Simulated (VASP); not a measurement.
**From an unnamed-code input to VASP: BiBrO (strained measured structure)**

Unnamed-code input

```yaml
crystal:
  lattice:
    - [3.9193666527, 0.0, 0.0]
    - [0.0, 4.1153349854, 0.0]
    - [0.0, 0.0, 8.1585438074]
  atoms:
    - { symbol: Bi, position: [0.0, 0.5, 0.1486208298] }
    - { symbol: Bi, position: [0.5, 0.0, 0.8513791702] }
    - { symbol: Br, position: [0.0, 0.5, 0.6640542591] }
    - { symbol: Br, position: [0.5, 0.0, 0.3359457409] }
    - { symbol: O, position: [0.0, 0.0, 0.0027533056] }
    - { symbol: O, position: [0.5, 0.5, -0.0027533056] }
kpoints:
  mp_grid: { grid: [6, 6, 4] }
  band_path:
    path:
      - [0.0, 0.0, 0.0]
      - [0.0, 0.5, 0.0]
      - [0.5, 0.5, 0.0]
      - [0.0, 0.0, 0.5]
      - [0.0, 0.5, 0.5]
      - [0.5, 0.5, 0.5]
      - [0.0, 0.40625, 0.0]
    npoints: 1
hamiltonian:
  xc: pbe
scf:
  occupations: { method: fermi_dirac, width: 0.02 }
  n_extra_bands: 5
output:
  forces: true
  stress: true
  eigenvalues: true
```

Task: Which VASP files do the same job?

Result: 

INCAR

```
NELM = 120
NBANDS = 37
GGA = PE
SIGMA = 0.02
IBRION = -1
EDIFF = 1E-7
ISMEAR = -1
NSW = 0
ENCUT = 520
LWAVE = .FALSE.
LCHARG = .FALSE.
PREC = Accurate
ISIF = 2
LREAL = .FALSE.
LASPH = .TRUE.
```

KPOINTS

```
KPOINTS created by Atomic Simulation Environment
0
Gamma
6 6 4
0 0 0
```

KPOINTS_OPT

```
special points
7
Reciprocal
0.0000000000 0.0000000000 0.0000000000 1
0.0000000000 0.5000000000 0.0000000000 1
0.5000000000 0.5000000000 0.0000000000 1
0.0000000000 0.0000000000 0.5000000000 1
0.0000000000 0.5000000000 0.5000000000 1
0.5000000000 0.5000000000 0.5000000000 1
0.0000000000 0.4062500000 0.0000000000 1
```

POSCAR

```
Bi Br O
 1.0000000000000000
     3.9193666527000000    0.0000000000000000    0.0000000000000000
     0.0000000000000000    4.1153349853999996    0.0000000000000000
     0.0000000000000000    0.0000000000000000    8.1585438073999992
 Bi  Br  O
   2   2   2
Cartesian
 -0.0000000000000000  2.0576674926999994  1.2125295507657030
  1.9596833263499998  0.0000000000000000  6.9460142566342959
 -0.0000000000000000  2.0576674926999994  5.4177157630601993
  1.9596833263499998 -0.0000000000000000  2.7408280443398003
  0.0000000000000000  0.0000000000000000  0.0224629642218749
  1.9596833263499998  2.0576674926999994 -0.0224629642218749
```

VASP ran with the recommended PBE PAW datasets (56 valence electrons in the cell). Other inputs would serve too.

```tsv
	unnamed code	VASP
gap between bands v and c	1.98 eV	1.98 eV
least direct gap	2.08 eV	2.07 eV
pressure	0.5 GPa	0.6 GPa
largest force	0.33 eV/Å	0.37 eV/Å
```

The two codes use different PAW datasets and cutoffs. VASP's cell holds 56 valence electrons and the unnamed code's 56. The unnamed code's stress includes a Pulay correction; VASP's doesn't.

The PBE single point behind this (6 atoms in its input) took 4 min on one MPI rank of Intel Xeon Platinum 8488C. Launch command: `mpirun -np 1 vasp_std`. The host was shared, so the time is rough.
